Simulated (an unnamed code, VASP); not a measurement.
# Cross-check of TaS2 between VASP and the unnamed code, part 2 of 2

One calculation is typed for both programs; each brings its own data sets. How far apart do they land? The cell is taken from a series of runs on this material, whose earlier steps may have relaxed, scaled, displaced or heated it; both programs get it as it stands.

VASP 6.6.1 and the unnamed code.

So far: The structure; VASP: zone-centre phonons, PBEsol.

## (3) the unnamed code: zone-centre phonons, PBEsol

Level of this step: the unnamed code beside VASP: Kohn-Sham DFT, plane waves, PBEsol (unnamed code).

The unnamed code runs on its default PAW (the set named soft_2) files.

The same cell, functional, mesh and smearing now go to the unnamed code, which takes its cutoff from its data sets.

File input.yaml:

```yaml
crystal:
  lattice:
    - [3.3185152985, 0.0, 0.0]
    - [-1.6592576493, 2.8739185513, 0.0]
    - [0.0, 0.0, 5.9406936339]
  atoms:
    - { symbol: Ta, position: [0.0, 0.0, 0.0] }
    - { symbol: S, position: [0.3333333333, 0.6666666667, 0.2592907766] }
    - { symbol: S, position: [0.6666666667, 0.3333333333, 0.7407092234] }
kpoints:
  mp_grid: { grid: [18, 18, 10] }
hamiltonian:
  xc: pbesol
scf:
  occupations: { method: methfessel_paxton, width: 0.2 }
output:
  eigenvalues: true
phonons:
  method: dfpt
```

The run is started by

```sh
> dft run input.yaml --threads 8 --pin off --max-ram 14336MiB --backend cpu --events-out ev --progress --plain --runs-dir out
```

Numbers of over 12 decimals in the logs are rounded to 6 here.

Output:

```text
Engine: dft, x86_64-unknown-linux-gnu
Pseudopotentials: kind: paw
Pseudopotential: Ta, paw, valence charge 13, recommended cutoff 420 eV (normal), Ta.paw
Pseudopotential: S, paw, valence charge 6, recommended cutoff 420 eV (normal), S.paw
Functional definition: PBEsol
  exchange = pbesol_x
  correlation = pbesol_c
Crystal: 3 atoms, lattice volume = 56.657 Å³
Basis set: ecut = 420 eV, 1123 PW (Γ), exchange–correlation on 48×48×80 points (8 copies of the dense FFT grid, shifted against one another)
Bands: 17, of which v1, the nominal top of the filled ones, is band 13 counted from 1 (12 counted from 0)
Symmetry: 12 space group operations
k-points: 866 of 3240 (irreducible under 2 space group operations, time reversal used)
Non-local potential: Ta, projectors of the file, l = 0: 3, l = 1: 2, l = 2: 2, l = 3: 1
Non-local potential: S, projectors of the file, l = 0: 2, l = 1: 2, l = 2: 2
PAW form: soft (Blöchl's): semilocal exchange-correlation on the pseudo side does not see the compensation charge
PAW frozen core: Ta, regenerated for the run's functional, and the local potential with it (the file was generated under x = pbe(κ = 0.804, μ = 0.219515), c = pbe(β = 0.066725))
PAW frozen core: S, regenerated for the run's functional, and the local potential with it (the file was generated under x = pbe(κ = 0.804, μ = 0.219515), c = pbe(β = 0.066725))
PAW one-centre angular grid: Ta, 590 points (default); XC on 64 Gauss nodes
PAW one-centre angular grid: S, 110 points (default); XC on 64 Gauss nodes
Initial density: superposition of atomic densities (neutral atoms: chi_scale 0, normalization atom), corrected by the library's trained network
Initial wavefunctions: pseudopotential atomic-orbital guess
Functional: x = pbesol(κ = 0.804, μ = 0.123457), c = pbesol(β = 0.046)
SCF iter   1: F=—  HF=-11579.582485 eV  |F-HF|=—  |Δ(HF+E_count)|=         —  Δρ=6.21e-3  dr2=3.75e-2  ethr=1.77e-3  ⟨swp⟩=5.0  Hψ=79617  notcnv=0
preconditioner: auto → Kerker (q_TF=auto, 2.381 Å⁻¹)  [metal: Δε(μ)=0.011 eV  Ē_g=8.792 eV  σ=0.200 eV  W_gap=0.05  n_scr=10 (ndim 8)  ℏωp=20.3 eV  f_vac=0.009  D(μ)=1.53/eV (n_scr^D=10)]
SCF iter   2: F=—  HF=-11579.575236 eV  |F-HF|=—  |Δ(HF+E_count)|=   7.25e-3  S|Δr|=    0.00e0  Δρ=2.25e-3  dr2=3.29e-3  ethr=1.50e-4  ⟨swp⟩=1.0  Hψ=21650  notcnv=0
SCF iter   3: F=—  HF=-11579.574783 eV  |F-HF|=—  |Δ(HF+E_count)|=   4.52e-4  S|Δr|=    0.00e0  Δρ=8.45e-4  dr2=5.13e-4  ethr=1.31e-5  ⟨swp⟩=2.0  Hψ=22109  notcnv=0
SCF iter   4: F=—  HF=-11579.574743 eV  |F-HF|=—  |Δ(HF+E_count)|=   4.06e-5  S|Δr|=    0.00e0  Δρ=1.67e-4  dr2=4.69e-5  ethr=2.05e-6  ⟨swp⟩=2.0  Hψ=21509  notcnv=0
SCF iter   5: F=—  HF=-11579.574752 eV  |F-HF|=—  |Δ(HF+E_count)|=   9.77e-6  S|Δr|=    0.00e0  Δρ=5.10e-5  dr2=3.64e-6  ethr=1.87e-7  ⟨swp⟩=2.4  Hψ=20620  notcnv=0
SCF iter   6: F=—  HF=-11579.574755 eV  |F-HF|=—  |Δ(HF+E_count)|=   2.25e-6  S|Δr|=    0.00e0  Δρ=1.46e-5  dr2=2.84e-7  ethr=1.46e-8  ⟨swp⟩=2.0  Hψ=20668  notcnv=0
SCF iter   7: F=—  HF=-11579.574755 eV  |F-HF|=—  |Δ(HF+E_count)|=   2.93e-7  S|Δr|=    0.00e0  Δρ=3.63e-6  dr2=9.11e-9  ethr=1.14e-9  ⟨swp⟩=2.0  Hψ=20373  notcnv=0
SCF iter   8: F=—  HF=-11579.574755 eV  |F-HF|=—  |Δ(HF+E_count)|=   3.01e-9  S|Δr|=    0.00e0  Δρ=9.03e-7  dr2=4.52e-10  ethr=3.64e-11  ⟨swp⟩=2.4  Hψ=21141  notcnv=0
SCF iter   9: F=—  HF=-11579.574755 eV  |F-HF|=—  |Δ(HF+E_count)|=  2.93e-10  S|Δr|=    0.00e0  Δρ=1.71e-7  dr2=1.44e-11  ethr=1.81e-12  ⟨swp⟩=2.0  Hψ=21001  notcnv=0
SCF iter  10: F=-11579.574755 eV  HF=-11579.574755 eV  |F-HF|=3.64e-12  |Δ(HF+E_count)|=  1.82e-11  S|Δr|=    0.00e0  Δρ=2.64e-8  dr2=2.83e-13  ethr=1.00e-12  ⟨swp⟩=6.1  Hψ=60940  notcnv=0
SCF 1 converged in 10 iterations: F = -11579.574755 eV  dr2 = 2.83e-13
  greatest PAW one-centre occupation: 1.000 electrons in one spin orbital (limit 2), on the Ta atom at site 0 (counted from 0), in its partial waves of l = 0
DFPT response loops at Γ: preconditioner auto → Kerker (q_TF=auto, 2.381 Å⁻¹) (partly filled bands, converged f_vac=0.006); β = 1.00, the filter's whole step (`scf.mixing.beta` (0.50) is not read by the response loops under this deck's `scf.mixing.preconditioner`; to damp them name `kerker` or `kerker_dos`, under which they read `scf.mixing.beta`, and type it under 1.00, their step now; both keys bind the ground state too); Broyden in place of MSR1
SCF converged after 10 iterations
Stability not checked: this state was not tested for a lower state beside it, because cold or Methfessel-Paxton smearing, or corrected tetrahedra, fill the levels in a way that the test cannot read (fill_not_monotonic; see scf.lower_state_search)
Free energy (F): -11579.574755 eV
Harris-Foulkes:  -11579.574755 eV  (|F-HF|=3.64e-12)
Internal energy: -11579.573385 eV  (E = F + TS)
E sigma→0 (E₀):  -11579.574412 eV
Entropy (-TS):   -0.001370 eV (-0.457 meV/atom)
Fermi energy:    10.620584 eV
--- Per-component energies (eV) ---
  E_band       = -184.342864
  E_kinetic    = 580.493742
  E_local      = -1375.538694  (includes V_loc(G=0)·N_el)
  E_nonlocal   = 74.330208
  E_hartree    = 520.604205
  E_xc         = -409.957433
  E_vxc        = -379.493199  (∫ρ·V_xc dr)
  E_paw        = -9440.941969  (= ΣΔE_a)
  E_vpaw       = -125.343482  (= ΣTr[D̂ρ^β])
  E_aug_tail   = 0.000146  (compensation charges beyond the density's cutoff)
  E_ewald      = -1528.901135
  E_core_change = 0.337545  (= ΣΔE_core)
  E_smearing   = -0.001370  (= −TS)
  E_closure    = 0.000000  (closes the sum)
  Σ components = -11579.574755   (vs F -11579.574755, Δ=0.00e0)
--- Band table (eV; the first three rows and the last of 866) ---
  k-point 0: bands = [... 9 lower, 9.3294, 10.0982, 10.0982, 10.5515, 10.8203, 10.8203, 14.4894, 14.4894]
  k-point 1: bands = [... 9 lower, 9.0074, 10.0821, 10.0821, 10.7861, 10.8175, 10.8175, 14.5288, 14.5288]
  k-point 2: bands = [... 9 lower, 8.3814, 10.0408, 10.0408, 10.8102, 10.8102, 11.1597, 14.6338, 14.6338]
  k-point 865: bands = [... 9 lower, 6.5864, 6.7637, 7.8027, 11.5046, 12.0493, 13.6384, 14.2023, 16.1011]
--- Phonons (Γ-DFPT): 4 representative perturbations + reference, on 866 of 3240 k-points (Σ response iterations 12) ---
  k mesh reduced under 2 symmetry operations, with k and −k counted as one. Each operation leaves every solved perturbation unchanged. A smaller set is not used because it would not reduce the number of displacements times k-points to solve
  ASR residual: 1.117e-5 → 0.000e0 eV/Å²; symmetrization residual: 3.984e-6 eV/Å²
  ASR residual per site (eV/Å²): 1.12e-5 7.75e-6 7.75e-6
  Γ frequencies (cm⁻¹): 0.00 0.00 0.00 229.23 229.23 265.94 265.94 370.22 374.59
  non-analytic LO–TO correction: not included (Born effective charges unavailable; polar crystals: no LO–TO splitting at Γ)
```

Wall time 45 s (8 threads of Intel Xeon Platinum 8259CL at 2.50GHz (Skylake/Cascade Lake), shared host); peak memory 2.6 GiB.

Reading the cycles: dr2 is the Hartree energy of the density residual (eV), the measure of convergence; HF is the Harris–Foulkes estimate of the energy, which meets the free energy F at convergence.

## (4) Differences

Known differences besides the potentials themselves: the data sets hold 25 valence electrons in the unnamed code (on its default PAW (the set named soft_2) files) and 23 in VASP; the cutoff is 420 eV in the unnamed code and 500 eV in VASP; the unnamed code makes its cores anew for this functional, VASP keeps those of its PBE data sets. Total energies have different zeros and are not compared.

Both answers:

```csv
quantity,unnamed code,VASP,difference
optical mode 1 to 2 (cm⁻¹),229.2,229.4,-0.05 %
optical mode 3 to 4 (cm⁻¹),265.9,266.3,-0.14 %
optical mode 5 (cm⁻¹),370.2,371.4,-0.31 %
optical mode 6 (cm⁻¹),374.6,375.4,-0.23 %
```

Modes are paired by rising frequency, not by their patterns, so a pair may set unlike modes beside each other; they are those without the splitting of longitudinal modes.

## (5) Outcome

- r.m.s. difference of the optical zone-centre modes, each program's sorted by frequency (zone-centre phonons, PBEsol): 0.63 cm⁻¹

The r.m.s. difference of the optical zone-centre modes, each program's sorted by frequency is 0.63 cm⁻¹ (zone-centre phonons, PBEsol). The data sets hold unlike numbers of valence electrons (25 in the unnamed code and 23 in VASP), so part of the differences may come from the potentials. How closely two codes agree says nothing of how well the functional describes the real material.

[Lines on the potential files, build, host, timing and source positions are cut from VASP's logs without a mark.]

[Logs are printed without paths, hosts, clocks, repeated set-up lines and the standing remarks that a program may print on its own settings, such as how far it seeks lower states.]

[Hosts, paths, dates, database ids (printed as entryN), source tags and the programs' standing remarks are cut or masked in the printed files.]

[VASP runs that did not converge can be left out without a line of their own.]
